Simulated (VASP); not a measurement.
# CaHN (I4mm) in VASP: a series of runs

CaHN is run at these levels: r2SCAN; tasks: single point.

All numbers are computed with VASP 6.6.1; they aren't measurements. Logs are shortened: lines on timing, memory, paths and dates and some standing lists are left out, and cuts for length are marked.

## (1) The cell of the first run

The structure is tetragonal, space group I4mm (No. 107). Conventional cell: a = 3.522 Å, b = 3.522 Å, c = 5.403 Å, α = 90.00°, β = 90.00°, γ = 90.00°. Within 2.9 Å of Ca (site symmetry 4mm) lie 5 H at 2.16 to 2.55 Å and 5 N at 2.23 to 2.54 Å. Within 1.4 Å of H (site symmetry 4mm) lie 1 N at 1.02 Å. Within 1.4 Å of N (site symmetry 4mm) lie 1 H at 1.02 Å.

## (2) Single point, r2SCAN (strain along c alone, the other axes held: -4.5 %, then relaxed in part)

The input, POSCAR:

```
CaHN
1.0
    3.5222187378      0.0000000000      0.0000000000
    0.0000000000      3.5222187378      0.0000000000
    0.0000000000      0.0000000000      5.4033962137
Ca H N
2 2 2
Direct
    0.0000000000      0.0000000000      0.0457446305
    0.5000000000      0.5000000000      0.5457446305
    0.5000000000      0.5000000000      0.1463671084
    0.0000000000      0.0000000000      0.6463671084
    0.0000000000      0.0000000000      0.4578892611
    0.5000000000      0.5000000000      0.9578892611
```

The input, INCAR.step1:

```
  PREC = Accurate
  ENCUT = 520
  ISMEAR = 0
  SIGMA = 0.02
  LREAL = False
  LASPH = True
  NELM = 80
  NBANDS = 25
  GGA = PE
  ALGO = Normal
  EDIFF = 1E-4
  LWAVE = True
  LCHARG = False
```

The input, INCAR.step2:

```
  PREC = Accurate
  ENCUT = 520
  EDIFF = 1E-6
  ISMEAR = 0
  SIGMA = 0.02
  LREAL = False
  LASPH = True
  NELM = 80
  ALGO = Normal
  ISIF = 2
  LWAVE = False
  LCHARG = True
  METAGGA = R2SCAN
  LMIXTAU = True
  LELF = True
  LVHAR = True
  NBANDS = 25
  ISTART = 1
```

The input, KPOINTS:

```
Automatic mesh
0
Gamma
  6 6 4
```

Potentials or basis: VASP PAW PBE potentials, release 64 (Ca_sv, H, N).

Run with:

```bash
> cat potpaw_PBE.64/Ca_sv/POTCAR potpaw_PBE.64/H/POTCAR potpaw_PBE.64/N/POTCAR > POTCAR
> cp INCAR.step1 INCAR
> mpirun -np 1 vasp_std > vasp.out
> cp INCAR.step2 INCAR
> mpirun -np 1 vasp_std > vasp.out
```

OUTCAR:

```text
PREC = Accurate
   ENCUT = 520
   EDIFF = 1E-6
   ISMEAR = 0
   LREAL = False
   LASPH = True
   NELM = 80
   ISIF = 2
   METAGGA = R2SCAN
   ISTART = 1

 ion  position               nearest neighbor table
   1  0.000  0.000  0.046-   5 2.23
   2  0.500  0.500  0.546-   6 2.23
   3  0.500  0.500  0.146-   6 1.02
   4  0.000  0.000  0.646-   5 1.02
   5  0.000  0.000  0.458-   4 1.02   1 2.23
   6  0.500  0.500  0.958-   3 1.02   2 2.23

  LATTYP: Found a simple tetragonal cell.
 ALAT       =     3.5222187378
 C/A-ratio  =     1.5340887707

  Lattice vectors:

 A1 = (   3.5222187378,   0.0000000000,   0.0000000000)
 A2 = (   0.0000000000,   3.5222187378,   0.0000000000)
 A3 = (   0.0000000000,   0.0000000000,   5.4033962137)

Analysis of symmetry for initial positions (statically):
=====================================================================
 Subroutine PRICEL returns following result:

  LATTYP: Found a body centered tetragonal cell.
 ALAT       =     3.5222187378
 C/A-ratio  =     1.5340887707

  Lattice vectors:

 A1 = (   1.7611093689,  -1.7611093689,  -2.7016981069)
 A2 = (  -1.7611093689,   1.7611093689,  -2.7016981069)
 A3 = (   1.7611093689,   1.7611093689,   2.7016981069)

   2 primitive cells build up your supercell.

 Routine SETGRP: Setting up the symmetry group for a
 simple tetragonal supercell.

 Subroutine GETGRP returns: Found  8 space group operations
 (whereof  8 operations were pure point group operations)
 out of a pool of 16 trial point group operations.

The static configuration has the point symmetry C_4v.

Analysis of symmetry for dynamics (positions and initial velocities):
=====================================================================
 Subroutine PRICEL returns following result:

  LATTYP: Found a body centered tetragonal cell.
 ALAT       =     3.5222187378
 C/A-ratio  =     1.5340887707

  Lattice vectors:

 A1 = (   1.7611093689,  -1.7611093689,  -2.7016981069)
 A2 = (  -1.7611093689,   1.7611093689,  -2.7016981069)
 A3 = (   1.7611093689,   1.7611093689,   2.7016981069)

   2 primitive cells build up your supercell.

 Routine SETGRP: Setting up the symmetry group for a
 simple tetragonal supercell.

 Subroutine GETGRP returns: Found  8 space group operations
 (whereof  8 operations were pure point group operations)
 out of a pool of 16 trial point group operations.

The dynamic configuration has the point symmetry C_4v.

 Subroutine INISYM returns: Found  8 space group operations
 (whereof  8 operations are pure point group operations),
 and found     2 'primitive' translations

----------------------------------------------------------------------------------------

                                     Primitive cell

  volume of cell :      33.5173

  direct lattice vectors                    reciprocal lattice vectors
     1.761109369 -1.761109369 -2.701698107     0.283911953  0.000000000 -0.185068790
    -1.761109369  1.761109369 -2.701698107     0.000000000  0.283911953 -0.185068790
     1.761109369  1.761109369  2.701698107     0.283911953  0.283911953  0.000000000

  length of vectors
     3.674531954  3.674531954  3.674531954     0.338904786  0.338904786  0.401512134

  position of ions in fractional coordinates (direct lattice)
     0.954255369  0.954255369  0.000000000
     0.353632892  0.353632892  0.000000000
     0.542110739  0.542110739  0.000000000

  ion indices of the primitive-cell ions
   primitive index   ion index
                 1           1
                 2           4
                 3           5

----------------------------------------------------------------------------------------

 KPOINTS: Automatic mesh

Automatic generation of k-mesh.
 Grid dimensions read from file:
 generate k-points for:    6    6    4

 Generating k-lattice:

  Cartesian coordinates                     Fractional coordinates (reciprocal lattice)
     0.047318659  0.000000000  0.000000000     0.166666667  0.000000000  0.000000000
     0.000000000  0.047318659  0.000000000     0.000000000  0.166666667  0.000000000
     0.000000000  0.000000000  0.046267198     0.000000000  0.000000000  0.250000000

  Length of vectors
     0.047318659  0.047318659  0.046267198

  Shift w.r.t. Gamma in fractional coordinates (k-lattice)
     0.000000000  0.000000000  0.000000000

 Subroutine IBZKPT returns following result:
 ===========================================

 Found     30 irreducible k-points:

 Following reciprocal coordinates:
            Coordinates               Weight
  0.000000  0.000000  0.000000      1.000000
  0.166667  0.000000  0.000000      4.000000
  0.333333  0.000000  0.000000      4.000000
  0.500000  0.000000  0.000000      2.000000
  0.166667  0.166667  0.000000      4.000000
  0.333333  0.166667  0.000000      8.000000
[... 16 lines left out ...]
  0.333333  0.000000  0.500000      4.000000
  0.500000  0.000000  0.500000      2.000000
 [... further k-points ...]
   k-points           NKPTS =     30   k-points in BZ     NKDIM =     30   number of bands    NBANDS=     25
   number of dos      NEDOS =    301   number of ions     NIONS =      6
   total plane-waves  NPLWV =  31360
   dimension x,y,z NGX =    28 NGY =   28 NGZ =   40
   dimension x,y,z NGXF=    56 NGYF=   56 NGZF=   80
   ions per type =               2   2   2
   NGX,Y,Z   is equivalent  to a cutoff of  13.22, 13.22, 12.31 a.u.
   NGXF,Y,Z  is equivalent  to a cutoff of  26.43, 26.43, 24.61 a.u.
 SYSTEM =  unknown system
   PREC   = accura    normal or accurate (medium, high low for compatibility)
   ISTART =      1    job   : 0-new  1-cont  2-samecut
   ICHARG =      0    charge: 1-file 2-atom 10-const
   ISPIN  =      1    spin polarized calculation?
   LNONCOLLINEAR =      F non collinear calculations
   LSORBIT =      F    spin-orbit coupling
   LASPH  =      T    aspherical Exc in radial PAW
   ENCUT  =  520.0 eV  38.22 Ry    6.18 a.u.   6.55  6.55 10.05*2*pi/ulx,y,z
   NELM   =     80;   NELMIN=  2; NELMDL=  0     # of ELM steps
   EDIFF  = 0.1E-05   stopping-criterion for ELM
   LREAL  =      F    real-space projection
   EDIFFG = 0.1E-04   stopping-criterion for IOM
   NSW    =      0    number of steps for IOM
   IBRION =     -1    ionic relax: 0-MD 1-quasi-New 2-CG
   NFREE  =      0    steps in history (QN), initial steepest desc. (CG)
   ISIF   =      2    stress and relaxation
   ISYM   =      2    0-nonsym 1-usesym 2-fastsym
   POTIM  = 0.5000    time-step for ionic-motion
   TEBEG  =    0.0;   TEEND  =   0.0 temperature during run
   PSTRESS=    0.0 pullay stress
   NELECT =      32.0000    total number of electrons
   NUPDOWN=      -1.0000    fix difference up-down
   EMIN   =  10.00;   EMAX   =-10.00  energy-range for DOS
   EFERMI =   0.00;   METHOD = LEGACY
   ISMEAR =     0;   SIGMA  =   0.02  broadening in eV -4-tet -1-fermi 0-gaus
   EFERMI_NEDOS =   21; number of points for ismear=-14 and -15
   IALGO  =     38    algorithm
   IMIX   =      4    mixing-type and parameters
     AMIX     =   0.40;   BMIX     =  1.00
     AMIX_MAG =   1.60;   BMIX_MAG =  1.00
  volume/ion in A,a.u.               =      11.17        75.40
  Fermi-wavevector in a.u.,A,eV,Ry     =   1.279455  2.417819 22.272805  1.637005
  Thomas-Fermi vector in A             =   2.411939
   LORBIT       =      0    0 simple, 1 ext, 2 COOP (PROOUT), +10 PAW based schemes
   METAGGA = R2SCAN    functional components
   LHFCALC =     F    Hartree Fock is set to
   AEXX    =    0.0000 exact exchange contribution
   IVDW    =     0    specifies the selected vdW correction
   LEPSILON=     F    determine dielectric tensor
   LRPA    =     F    only Hartree local field effects (RPA)
 non-spin polarized calculation
 Gauss-broadening in eV      SIGMA  =   0.02
  energy-cutoff  :      520.00
  volume of cell :       67.03
 maximum number of plane-waves:      1824
 NGX is ok and might be reduce to    28
   NGX = 13   NGY = 13   NGZ = 21

 number of electron      31.9999999 magnetization

 Free energy of the ion-electron system (eV)
  ---------------------------------------------------
  ext. energy  EPLUGINS =         0.00000000
  ---------------------------------------------------
  free energy    TOTEN  =       -44.49058902 eV

  energy without entropy =      -44.49058902  energy(sigma->0) =      -44.49058902

 E-fermi :   2.9041     XC(G=0): -10.6367

 val. band max:        2.7074432352   @ k =   0.0000   0.0000   0.0000
 cond. band min:       5.9078615838   @ k =   0.0000   0.0000   0.0000
 fundamental gap:      3.2004183485
 Fermi energy:         2.9041202761

 k-point     1 :       0.0000    0.0000    0.0000
  band No.  band energies     occupation
      1     -37.6613      2.00000
      2     -37.6057      2.00000
      3     -18.2365      2.00000
      4     -17.8283      2.00000
      5     -17.7515      2.00000
      6     -17.7515      2.00000
[... 17 lines left out ...]
     24       9.7518      0.00000
     25      10.5445      0.00000

 k-point     2 :       0.1667    0.0000    0.0000
  band No.  band energies     occupation
      1     -37.6522      2.00000
      2     -37.6040      2.00000
      3     -18.2042      2.00000
      4     -17.8511      2.00000
      5     -17.8446      2.00000
      6     -17.7552      2.00000
[... 17 lines left out ...]
     24      10.5800      0.00000
     25      10.7810      0.00000

 k-point     3 :       0.3333    0.0000    0.0000
  band No.  band energies     occupation
      1     -37.6312      2.00000
      2     -37.6033      2.00000
      3     -18.1312      2.00000
      4     -18.0057      2.00000
      5     -17.9933      2.00000
      6     -17.8944      2.00000
[... 552 lines left out ...]
 k-point    23 :       0.3333    0.0000    0.5000
  band No.  band energies     occupation
      1     -37.6171      2.00000
      2     -37.6171      2.00000
      3     -18.2410      2.00000
      4     -18.2410      2.00000
      5     -17.8019      2.00000
      6     -17.8019      2.00000
[... 17 lines left out ...]
     24       9.9984      0.00000
     25      11.5314      0.00000

 k-point    24 :       0.5000    0.0000    0.5000
  band No.  band energies     occupation
      1     -37.6116      2.00000
      2     -37.6116      2.00000
      3     -18.3096      2.00000
      4     -18.3096      2.00000
      5     -17.8138      2.00000
      6     -17.8138      2.00000
[... 17 lines left out ...]
     24      10.4508      0.00000
     25      11.7751      0.00000

 [... further k-points ...]
[... 5 lines left out ...]
  --------------------------------------------------------------------------------------
  -------------------------------------------------------------------------------------
  Total        0.7711069      0.7711069      4.6247191      0.0000000     -0.0000000     -0.0000000
  in kB       18.4300163     18.4300163    110.5341506      0.0000000     -0.0000000     -0.0000000
  external PRESSURE =      49.1313944 kB  Pullay stress =       0.0000000 kB

 VOLUME and BASIS-vectors are now :
 -----------------------------------------------------------------------------
  energy-cutoff  :      520.00
  volume of cell :       67.03
      direct lattice vectors                 reciprocal lattice vectors
     3.522218738  0.000000000  0.000000000     0.283911953  0.000000000  0.000000000
     0.000000000  3.522218738  0.000000000     0.000000000  0.283911953  0.000000000
     0.000000000  0.000000000  5.403396214     0.000000000  0.000000000  0.185068790

 POSITION                                       TOTAL-FORCE (eV/Angst)
 -----------------------------------------------------------------------------------
      0.00000      0.00000      0.24718         0.000000     -0.000000     -0.066392
      1.76111      1.76111      2.94887        -0.000000     -0.000000     -0.066392
      1.76111      1.76111      0.79088         0.000000      0.000000      0.097141
      0.00000      0.00000      3.49258         0.000000      0.000000      0.097141
      0.00000      0.00000      2.47416        -0.000000      0.000000     -0.030748
      1.76111      1.76111      5.17586        -0.000000      0.000000     -0.030748
 -----------------------------------------------------------------------------------
    total drift:                                0.000000      0.000000     -0.023236

  FREE ENERGIE OF THE ION-ELECTRON SYSTEM (eV)
  ---------------------------------------------------
  free  energy   TOTEN  =       -44.4905890243 eV

  energy  without entropy=      -44.4905890243  energy(sigma->0) =      -44.49058902
```

Wall time 2.2 min (1 thread of Intel Xeon Platinum 8259CL at 2.50GHz (Skylake/Cascade Lake), shared host); peak memory 0.2 GiB.

What came out:

```yaml
Free_energy: -44.4906 eV
Pressure: 4.9 GPa
Largest_force: 0.097 eV/Å
Band_gap_on_the_k_mesh: 3.20 eV
```

Forces on the atoms (eV/Å):
```
Ca   0.000  0.000 -0.066
Ca   0.000  0.000 -0.066
H    0.000  0.000  0.097
H    0.000  0.000  0.097
N    0.000  0.000 -0.031
N    0.000  0.000 -0.031
```

Caveat: the cell differs from its parent crystal (strain along c alone, the other axes held: -4.5 %, then relaxed in part); the PAW data sets were made with another functional, which shifts forces and pressure a little. A k mesh can miss the band edges.

## (3) Single point, r2SCAN (strain along c alone, the other axes held: -3.0 %, then relaxed in part)

The input, POSCAR:

```
CaHN
1.0
    3.5222187378      0.0000000000      0.0000000000
    0.0000000000      3.5222187378      0.0000000000
    0.0000000000      0.0000000000      5.4882663113
Ca H N
2 2 2
Direct
    0.0000000000      0.0000000000      0.0479487001
    0.5000000000      0.5000000000      0.5479487001
    0.5000000000      0.5000000000      0.1441507377
    0.0000000000      0.0000000000      0.6441507377
    0.0000000000      0.0000000000      0.4579015622
    0.5000000000      0.5000000000      0.9579015622
```

The input, INCAR.step1:

```
PREC = Accurate ; ENCUT = 520
ISMEAR = 0 ; SIGMA = 0.02
LREAL = False ; LASPH = True
NELM = 80 ; NBANDS = 25
GGA = PE ; ALGO = Normal
EDIFF = 1E-4 ; LWAVE = True
LCHARG = False
```

The input, INCAR.step2:

```
PREC = Accurate ; ENCUT = 520
EDIFF = 1E-6 ; ISMEAR = 0
SIGMA = 0.02 ; LREAL = False
LASPH = True ; NELM = 80
ALGO = Normal ; ISIF = 2
LWAVE = False ; LCHARG = True
METAGGA = R2SCAN ; LMIXTAU = True
LELF = True ; LVHAR = True
NBANDS = 25 ; ISTART = 1
```

The input, KPOINTS:

```
regular mesh
0
Gamma
  6 6 4
```

Potentials or basis: VASP PAW PBE potentials, release 64 (Ca_sv, H, N).

Run with:

```bash
> cat potpaw_PBE.64/Ca_sv/POTCAR potpaw_PBE.64/H/POTCAR potpaw_PBE.64/N/POTCAR > POTCAR
> cp INCAR.step1 INCAR
> mpirun -np 1 vasp_std > vasp.out
> cp INCAR.step2 INCAR
> mpirun -np 1 vasp_std > vasp.out
```

It took 2.3 min on 1 thread of Intel Xeon Platinum 8259CL at 2.50GHz (Skylake/Cascade Lake), shared host; peak memory 0.21 GiB.

The run converged. Its results:

```yaml
Free_energy: -44.5478 eV
Pressure: 3.3 GPa
Largest_force: 0.097 eV/Å
Band_gap_on_the_k_mesh: 3.04 eV
```

Forces on the atoms (eV/Å):
```
Ca   0.000  0.000 -0.059
Ca   0.000  0.000 -0.059
H    0.000  0.000  0.097
H    0.000  0.000  0.097
N    0.000  0.000 -0.037
N    0.000  0.000 -0.037
```

Stress tensor (GPa, compression positive):
```
1.35 0.00 0.00
0.00 1.35 0.00
0.00 0.00 7.29
```

Levels at points of the mesh, in eV from the valence-band top:
| k point | band 12 | band 13 | band 14 | band 15 | band 16 | band 17 | band 18 | band 19 | band 20 | band 21 |
| --- | --- | --- | --- | --- | --- | --- | --- | --- | --- | --- |
| (0.00, 0.00, 0.00) | -3.77 | -0.19 | -0.19 | 0.00 | 0.00 | 3.04 | 3.26 | 5.11 | 5.44 | 5.96 |
| (0.50, 0.00, 0.00) | -4.41 | -2.26 | -2.26 | -0.85 | -0.85 | 4.03 | 4.03 | 6.14 | 6.14 | 6.69 |
| (0.50, 0.50, 0.00) | -4.03 | -1.60 | -1.60 | -1.03 | -1.03 | 3.74 | 3.74 | 5.20 | 5.20 | 7.67 |
| (0.00, 0.00, 0.50) | -5.05 | -0.16 | -0.16 | -0.16 | -0.16 | 4.04 | 4.04 | 5.18 | 5.18 | 7.25 |
| (0.50, 0.00, 0.50) | -5.14 | -2.06 | -2.06 | -0.91 | -0.91 | 5.21 | 5.21 | 6.44 | 6.44 | 7.38 |
| (0.50, 0.50, 0.50) | -4.63 | -1.42 | -1.42 | -1.42 | -1.42 | 5.70 | 5.70 | 5.70 | 5.70 | 6.91 |

Caveat: the cell differs from its parent crystal (strain along c alone, the other axes held: -3.0 %, then relaxed in part); the PAW data sets were made with another functional, which shifts forces and pressure a little.

## (4) Single point, r2SCAN (strain along c alone, the other axes held: -1.5 %, then relaxed in part)

The input, POSCAR:

```
CaHN
1.0
    3.5222187378      0.0000000000      0.0000000000
    0.0000000000      3.5222187378      0.0000000000
    0.0000000000      0.0000000000      5.5731364089
Ca H N
2 2 2
Direct
    0.0000000000      0.0000000000      0.0501336349
    0.5000000000      0.5000000000      0.5501336349
    0.5000000000      0.5000000000      0.1419342026
    0.0000000000      0.0000000000      0.6419342026
    0.0000000000      0.0000000000      0.4579331625
    0.5000000000      0.5000000000      0.9579331625
```

The input, INCAR.step1:

```
SYSTEM = CaHN
ALGO = Normal
EDIFF = 1E-4
ENCUT = 520
GGA = PE
ISMEAR = 0
LASPH = .True.
LCHARG = .False.
LREAL = .False.
LWAVE = .True.
NBANDS = 25
NELM = 60
PREC = Accurate
SIGMA = 0.02
```

The input, INCAR.step2:

```
SYSTEM = CaHN
ALGO = Normal
EDIFF = 1E-6
ENCUT = 520
ISIF = 2
ISMEAR = 0
ISTART = 1
LASPH = .True.
LCHARG = .True.
LELF = .True.
LMIXTAU = .True.
LREAL = .False.
LVHAR = .True.
LWAVE = .False.
METAGGA = R2SCAN
NBANDS = 25
NELM = 60
PREC = Accurate
SIGMA = 0.02
```

The input, KPOINTS:

```
k-points
0
Gamma
  6 6 4
  0 0 0
```

Run with:

```bash
> cat potpaw_PBE.64/Ca_sv/POTCAR potpaw_PBE.64/H/POTCAR potpaw_PBE.64/N/POTCAR > POTCAR
> cp INCAR.step1 INCAR
> mpirun -np 1 vasp_std > vasp.out
> cp INCAR.step2 INCAR
> mpirun -np 1 vasp_std > vasp.out
```

It took 2.4 min on 1 thread of Intel Xeon Platinum 8259CL at 2.50GHz (Skylake/Cascade Lake), shared host; peak memory 0.21 GiB.

Results (log left out):

```yaml
Free_energy: -44.5820 eV
Pressure: 1.9 GPa
Largest_force: 0.096 eV/Å
Band_gap_on_the_k_mesh: 2.89 eV
```

Forces in eV/Å, atoms in the order of the input:
```
Ca   0.000  0.000 -0.054
Ca   0.000  0.000 -0.054
H    0.000  0.000  0.096
H    0.000  0.000  0.096
N    0.000  0.000 -0.043
N    0.000  0.000 -0.043
```

Stress tensor (GPa, compression positive):
```
0.89 0.00 0.00
0.00 0.89 0.00
0.00 0.00 3.99
```

Levels at points of the mesh, in eV from the valence-band top:
| k point | band 12 | band 13 | band 14 | band 15 | band 16 | band 17 | band 18 | band 19 | band 20 | band 21 |
| --- | --- | --- | --- | --- | --- | --- | --- | --- | --- | --- |
| (0.00, 0.00, 0.00) | -3.80 | -0.17 | -0.17 | 0.00 | 0.00 | 2.89 | 3.28 | 5.02 | 5.36 | 6.00 |
| (0.50, 0.00, 0.00) | -4.43 | -2.26 | -2.26 | -0.83 | -0.83 | 3.95 | 3.95 | 6.10 | 6.10 | 6.67 |
| (0.50, 0.50, 0.00) | -4.04 | -1.59 | -1.59 | -1.06 | -1.06 | 3.78 | 3.78 | 5.11 | 5.11 | 7.64 |
| (0.00, 0.00, 0.50) | -5.01 | -0.14 | -0.14 | -0.14 | -0.14 | 4.02 | 4.02 | 5.06 | 5.06 | 7.19 |
| (0.50, 0.00, 0.50) | -5.09 | -2.05 | -2.05 | -0.88 | -0.88 | 5.05 | 5.05 | 6.37 | 6.37 | 7.32 |
| (0.50, 0.50, 0.50) | -4.58 | -1.41 | -1.41 | -1.41 | -1.41 | 5.63 | 5.63 | 5.63 | 5.63 | 6.77 |

Caveat: the cell differs from its parent crystal (strain along c alone, the other axes held: -1.5 %, then relaxed in part); the PAW data sets were made with another functional, which shifts forces and pressure a little.

(Continued in part 2 of 2.)
